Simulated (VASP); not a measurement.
# K2Pt (Fm-3m) in VASP: a series of runs

One crystal, K2Pt, is run at these levels: r2SCAN; tasks: single point, relaxation of cell and atoms.

All numbers are computed with VASP 6.6.1; they aren't measurements. Logs are shortened: lines on timing, memory, paths and dates and some standing lists are left out, and cuts for length are marked.

### Step 1. Starting point

Symmetry: Fm-3m, No. 225, cubic system. The conventional cell has a = 7.555 Å, b = 7.555 Å, c = 7.555 Å, α = 90.00°, β = 90.00°, γ = 90.00°. K (site symmetry -43m) has 4 Pt at 3.27 Å as nearest neighbours. Pt (site symmetry m-3m) has 8 K at 3.27 Å as nearest neighbours.

The cell comes from a database or a generator and needn't be the stable form of this composition.

### Step 2. Single point, r2SCAN

File POSCAR:

```
K2Pt
1.0
    0.0000000000      3.7776899654      3.7776899654
    3.7776899654      0.0000000000      3.7776899654
    3.7776899654      3.7776899654      0.0000000000
K Pt
2 1
Direct
    0.7500000000      0.7500000000      0.7500000000
    0.2500000000      0.2500000000      0.2500000000
    0.0000000000      0.0000000000      0.0000000000
```

File INCAR.step1:

```
SYSTEM = K2Pt
  ALGO = Normal
  EDIFF = 1E-4
  ENCUT = 520
  GGA = PE
  ISMEAR = 0
  LASPH = .TRUE.
  LCHARG = .FALSE.
  LREAL = .FALSE.
  LWAVE = .TRUE.
  NBANDS = 21
  NELM = 100
  PREC = Accurate
  SIGMA = 0.02
```

File INCAR.step2:

```
SYSTEM = K2Pt
  ALGO = Normal
  EDIFF = 1E-7
  ENCUT = 520
  ISIF = 2
  ISMEAR = 0
  ISTART = 1
  LASPH = .TRUE.
  LCHARG = .FALSE.
  LMIXTAU = .TRUE.
  LREAL = .FALSE.
  LWAVE = .FALSE.
  METAGGA = R2SCAN
  NBANDS = 21
  NELM = 100
  PREC = Accurate
  SIGMA = 0.02
```

File KPOINTS:

```
k-points
0
G
  6 6 6
  0 0 0
```

Potentials or basis: VASP PAW PBE potentials, release 64 (K_sv, Pt).

Launch:

```sh
cat potpaw_PBE.64/K_sv/POTCAR potpaw_PBE.64/Pt/POTCAR > POTCAR
cp INCAR.step1 INCAR
mpirun -np 1 vasp_std > vasp.out
cp INCAR.step2 INCAR
mpirun -np 1 vasp_std > vasp.out
```

OUTCAR:

```text
SYSTEM = K2Pt
   EDIFF = 1E-7
   ENCUT = 520
   ISIF = 2
   ISMEAR = 0
   ISTART = 1
   LASPH = .TRUE.
   LREAL = .FALSE.
   METAGGA = R2SCAN
   NELM = 100
   PREC = Accurate

 ion  position               nearest neighbor table
   1  0.750  0.750  0.750-   3 3.27   3 3.27   3 3.27   3 3.27   2 3.78   2 3.78   2 3.78   2 3.78
                             2 3.78   2 3.78
   2  0.250  0.250  0.250-   3 3.27   3 3.27   3 3.27   3 3.27   1 3.78   1 3.78   1 3.78   1 3.78
                             1 3.78   1 3.78
   3  0.000  0.000  0.000-   1 3.27   1 3.27   1 3.27   1 3.27   2 3.27   2 3.27   2 3.27   2 3.27

  LATTYP: Found a face centered cubic cell.
 ALAT       =     7.5553799308

  Lattice vectors:

 A1 = (   0.0000000000,   3.7776899654,   3.7776899654)
 A2 = (   3.7776899654,   0.0000000000,   3.7776899654)
 A3 = (   3.7776899654,   3.7776899654,   0.0000000000)

Analysis of symmetry for initial positions (statically):
=====================================================================
 Subroutine PRICEL returns:
 Original cell was already a primitive cell.

 Routine SETGRP: Setting up the symmetry group for a
 face centered cubic supercell.

 Subroutine GETGRP returns: Found 48 space group operations
 (whereof 48 operations were pure point group operations)
 out of a pool of 48 trial point group operations.

The static configuration has the point symmetry O_h .

Analysis of symmetry for dynamics (positions and initial velocities):
=====================================================================
 Subroutine PRICEL returns:
 Original cell was already a primitive cell.

 Routine SETGRP: Setting up the symmetry group for a
 face centered cubic supercell.

 Subroutine GETGRP returns: Found 48 space group operations
 (whereof 48 operations were pure point group operations)
 out of a pool of 48 trial point group operations.

The dynamic configuration has the point symmetry O_h .

 Subroutine INISYM returns: Found 48 space group operations
 (whereof 48 operations are pure point group operations),
 and found     1 'primitive' translations

----------------------------------------------------------------------------------------

                                     Primitive cell

  volume of cell :     107.8224

  direct lattice vectors                    reciprocal lattice vectors
     0.000000000  3.777689965  3.777689965    -0.132356018  0.132356018  0.132356018
     3.777689965  0.000000000  3.777689965     0.132356018 -0.132356018  0.132356018
     3.777689965  3.777689965  0.000000000     0.132356018  0.132356018 -0.132356018

  length of vectors
     5.342460384  5.342460384  5.342460384     0.229247347  0.229247347  0.229247347

  position of ions in fractional coordinates (direct lattice)
     0.750000000  0.750000000  0.750000000
     0.250000000  0.250000000  0.250000000
     0.000000000  0.000000000  0.000000000

  ion indices of the primitive-cell ions
   primitive index   ion index
                 1           1
                 2           2
                 3           3

----------------------------------------------------------------------------------------

 KPOINTS: k-points

Automatic generation of k-mesh.
 Grid dimensions read from file:
 generate k-points for:    6    6    6

 Generating k-lattice:

  Cartesian coordinates                     Fractional coordinates (reciprocal lattice)
    -0.022059336  0.022059336  0.022059336     0.166666667  0.000000000  0.000000000
     0.022059336 -0.022059336  0.022059336     0.000000000  0.166666667  0.000000000
     0.022059336  0.022059336 -0.022059336     0.000000000  0.000000000  0.166666667

  Length of vectors
     0.038207891  0.038207891  0.038207891

  Shift w.r.t. Gamma in fractional coordinates (k-lattice)
     0.000000000  0.000000000  0.000000000

 Subroutine IBZKPT returns following result:
 ===========================================

 Found     16 irreducible k-points:

 Following reciprocal coordinates:
            Coordinates               Weight
  0.000000  0.000000  0.000000      1.000000
  0.166667  0.000000  0.000000      8.000000
  0.333333  0.000000  0.000000      8.000000
  0.500000  0.000000  0.000000      4.000000
  0.166667  0.166667  0.000000      6.000000
  0.333333  0.166667  0.000000     24.000000
[... 8 lines left out ...]
 -0.333333  0.333333  0.166667     24.000000
 -0.333333  0.500000  0.166667     12.000000
   k-points           NKPTS =     16   k-points in BZ     NKDIM =     16   number of bands    NBANDS=     21
   number of dos      NEDOS =    301   number of ions     NIONS =      3
   total plane-waves  NPLWV =  64000
   dimension x,y,z NGX =    40 NGY =   40 NGZ =   40
   dimension x,y,z NGXF=    80 NGYF=   80 NGZF=   80
   ions per type =               2   1
   NGX,Y,Z   is equivalent  to a cutoff of  12.45, 12.45, 12.45 a.u.
   NGXF,Y,Z  is equivalent  to a cutoff of  24.89, 24.89, 24.89 a.u.
 SYSTEM =  K2Pt
   PREC   = accura    normal or accurate (medium, high low for compatibility)
   ISTART =      1    job   : 0-new  1-cont  2-samecut
   ICHARG =      0    charge: 1-file 2-atom 10-const
   ISPIN  =      1    spin polarized calculation?
   LNONCOLLINEAR =      F non collinear calculations
   LSORBIT =      F    spin-orbit coupling
   LASPH  =      T    aspherical Exc in radial PAW
   ENCUT  =  520.0 eV  38.22 Ry    6.18 a.u.   9.93  9.93  9.93*2*pi/ulx,y,z
   NELM   =    100;   NELMIN=  2; NELMDL=  0     # of ELM steps
   EDIFF  = 0.1E-06   stopping-criterion for ELM
   LREAL  =      F    real-space projection
   EDIFFG = 0.1E-05   stopping-criterion for IOM
   NSW    =      0    number of steps for IOM
   IBRION =     -1    ionic relax: 0-MD 1-quasi-New 2-CG
   NFREE  =      0    steps in history (QN), initial steepest desc. (CG)
   ISIF   =      2    stress and relaxation
   ISYM   =      2    0-nonsym 1-usesym 2-fastsym
   POTIM  = 0.5000    time-step for ionic-motion
   TEBEG  =    0.0;   TEEND  =   0.0 temperature during run
   PSTRESS=    0.0 pullay stress
   NELECT =      28.0000    total number of electrons
   NUPDOWN=      -1.0000    fix difference up-down
   EMIN   =  10.00;   EMAX   =-10.00  energy-range for DOS
   EFERMI =   0.00;   METHOD = LEGACY
   ISMEAR =     0;   SIGMA  =   0.02  broadening in eV -4-tet -1-fermi 0-gaus
   EFERMI_NEDOS =   21; number of points for ismear=-14 and -15
   IALGO  =     38    algorithm
   IMIX   =      4    mixing-type and parameters
     AMIX     =   0.40;   BMIX     =  1.00
     AMIX_MAG =   1.60;   BMIX_MAG =  1.00
  volume/ion in A,a.u.               =      35.94       242.54
  Fermi-wavevector in a.u.,A,eV,Ry     =   1.044459  1.973740 14.842509  1.090894
  Thomas-Fermi vector in A             =   2.179212
   LORBIT       =      0    0 simple, 1 ext, 2 COOP (PROOUT), +10 PAW based schemes
   METAGGA = R2SCAN    functional components
   LHFCALC =     F    Hartree Fock is set to
   AEXX    =    0.0000 exact exchange contribution
   IVDW    =     0    specifies the selected vdW correction
   LEPSILON=     F    determine dielectric tensor
   LRPA    =     F    only Hartree local field effects (RPA)
 non-spin polarized calculation
 Gauss-broadening in eV      SIGMA  =   0.02
  energy-cutoff  :      520.00
  volume of cell :      107.82
 maximum number of plane-waves:      2914
   NGX = 19   NGY = 19   NGZ = 19

 number of electron      28.0000005 magnetization

 Free energy of the ion-electron system (eV)
  ---------------------------------------------------
  ext. energy  EPLUGINS =         0.00000000
  ---------------------------------------------------
  free energy    TOTEN  =       -63.61598212 eV

  energy without entropy =      -63.61598212  energy(sigma->0) =      -63.61598212

 E-fermi :   0.4340     XC(G=0):  -8.0094

 val. band max:        0.2570031130   @ k =   0.5000   0.5000   0.0000
 cond. band min:       1.7977059934   @ k =   0.5000   0.0000   0.0000
 fundamental gap:      1.5407028805
 Fermi energy:         0.4339895312

 k-point     1 :       0.0000    0.0000    0.0000
  band No.  band energies     occupation
      1     -30.9091      2.00000
      2     -30.8453      2.00000
      3     -13.7390      2.00000
      4     -13.7390      2.00000
      5     -13.7390      2.00000
      6     -13.5249      2.00000
[... 13 lines left out ...]
     20       6.5923      0.00000
     21       9.8712      0.00000

 k-point     2 :       0.1667    0.0000    0.0000
  band No.  band energies     occupation
      1     -30.9046      2.00000
      2     -30.8495      2.00000
      3     -13.7273      2.00000
      4     -13.7256      2.00000
      5     -13.7256      2.00000
      6     -13.5485      2.00000
[... 13 lines left out ...]
     20       7.0421      0.00000
     21       8.6979      0.00000

 k-point     3 :       0.3333    0.0000    0.0000
  band No.  band energies     occupation
      1     -30.8926      2.00000
      2     -30.8608      2.00000
      3     -13.6976      2.00000
      4     -13.6884      2.00000
      5     -13.6884      2.00000
      6     -13.6014      2.00000
[... 13 lines left out ...]
     20       7.2330      0.00000
     21       7.7863      0.00000
[... 265 lines left out ...]
 k-point    15 :      -0.3333    0.3333    0.1667
  band No.  band energies     occupation
      1     -30.8764      2.00000
      2     -30.8763      2.00000
      3     -13.7894      2.00000
      4     -13.7741      2.00000
      5     -13.6409      2.00000
      6     -13.6389      2.00000
[... 13 lines left out ...]
     20       7.1389      0.00000
     21       7.3429      0.00000

 k-point    16 :      -0.3333    0.5000    0.1667
  band No.  band energies     occupation
      1     -30.8814      2.00000
      2     -30.8711      2.00000
      3     -13.8209      2.00000
      4     -13.7859      2.00000
      5     -13.7060      2.00000
      6     -13.5714      2.00000
[... 13 lines left out ...]
     20       6.9945      0.00000
     21       7.4410      0.00000

------------------------ aborting loop because EDIFF is reached ----------------------------------------

  FORCE on cell =-STRESS in cart. coord.  units (eV):
  Direction    XX          YY          ZZ          XY          YZ          ZX
  --------------------------------------------------------------------------------------
  -------------------------------------------------------------------------------------
  Total       -0.0022591     -0.0022591     -0.0022591      0.0000000     -0.0000000     -0.0000000
  in kB       -0.0335694     -0.0335694     -0.0335694      0.0000000     -0.0000000     -0.0000000
  external PRESSURE =      -0.0335694 kB  Pullay stress =       0.0000000 kB

 VOLUME and BASIS-vectors are now :
 -----------------------------------------------------------------------------
  energy-cutoff  :      520.00
  volume of cell :      107.82
      direct lattice vectors                 reciprocal lattice vectors
     0.000000000  3.777689965  3.777689965    -0.132356018  0.132356018  0.132356018
     3.777689965  0.000000000  3.777689965     0.132356018 -0.132356018  0.132356018
     3.777689965  3.777689965  0.000000000     0.132356018  0.132356018 -0.132356018

 POSITION                                       TOTAL-FORCE (eV/Angst)
 -----------------------------------------------------------------------------------
      5.66653      5.66653      5.66653        -0.000000     -0.000000     -0.000000
      1.88884      1.88884      1.88884         0.000000      0.000000      0.000000
      0.00000      0.00000      0.00000         0.000000     -0.000000      0.000000
 -----------------------------------------------------------------------------------
    total drift:                               -0.000000     -0.000000      0.000000

  FREE ENERGIE OF THE ION-ELECTRON SYSTEM (eV)
  ---------------------------------------------------
  free  energy   TOTEN  =       -63.6159821242 eV

  energy  without entropy=      -63.6159821242  energy(sigma->0) =      -63.61598212
```

Run time: 85 s. Hardware: 1 thread of Intel Xeon 6975P-C (Granite Rapids), shared host; peak memory 0.27 GiB.

Results:

```yaml
Free_energy: -63.6160 eV
Pressure: 0.0 GPa
Band_gap_on_the_k_mesh: 1.54 eV, indirect (least direct gap 1.60 eV)
```

Caveat: the PAW data sets were made with another functional, which shifts forces and pressure a little; spin-orbit coupling is left out, which moves the levels of the heavy elements. r2SCAN opens gaps a little over a GGA but as a rule still falls short of measured ones.

(Continued in part 2 of 2.)
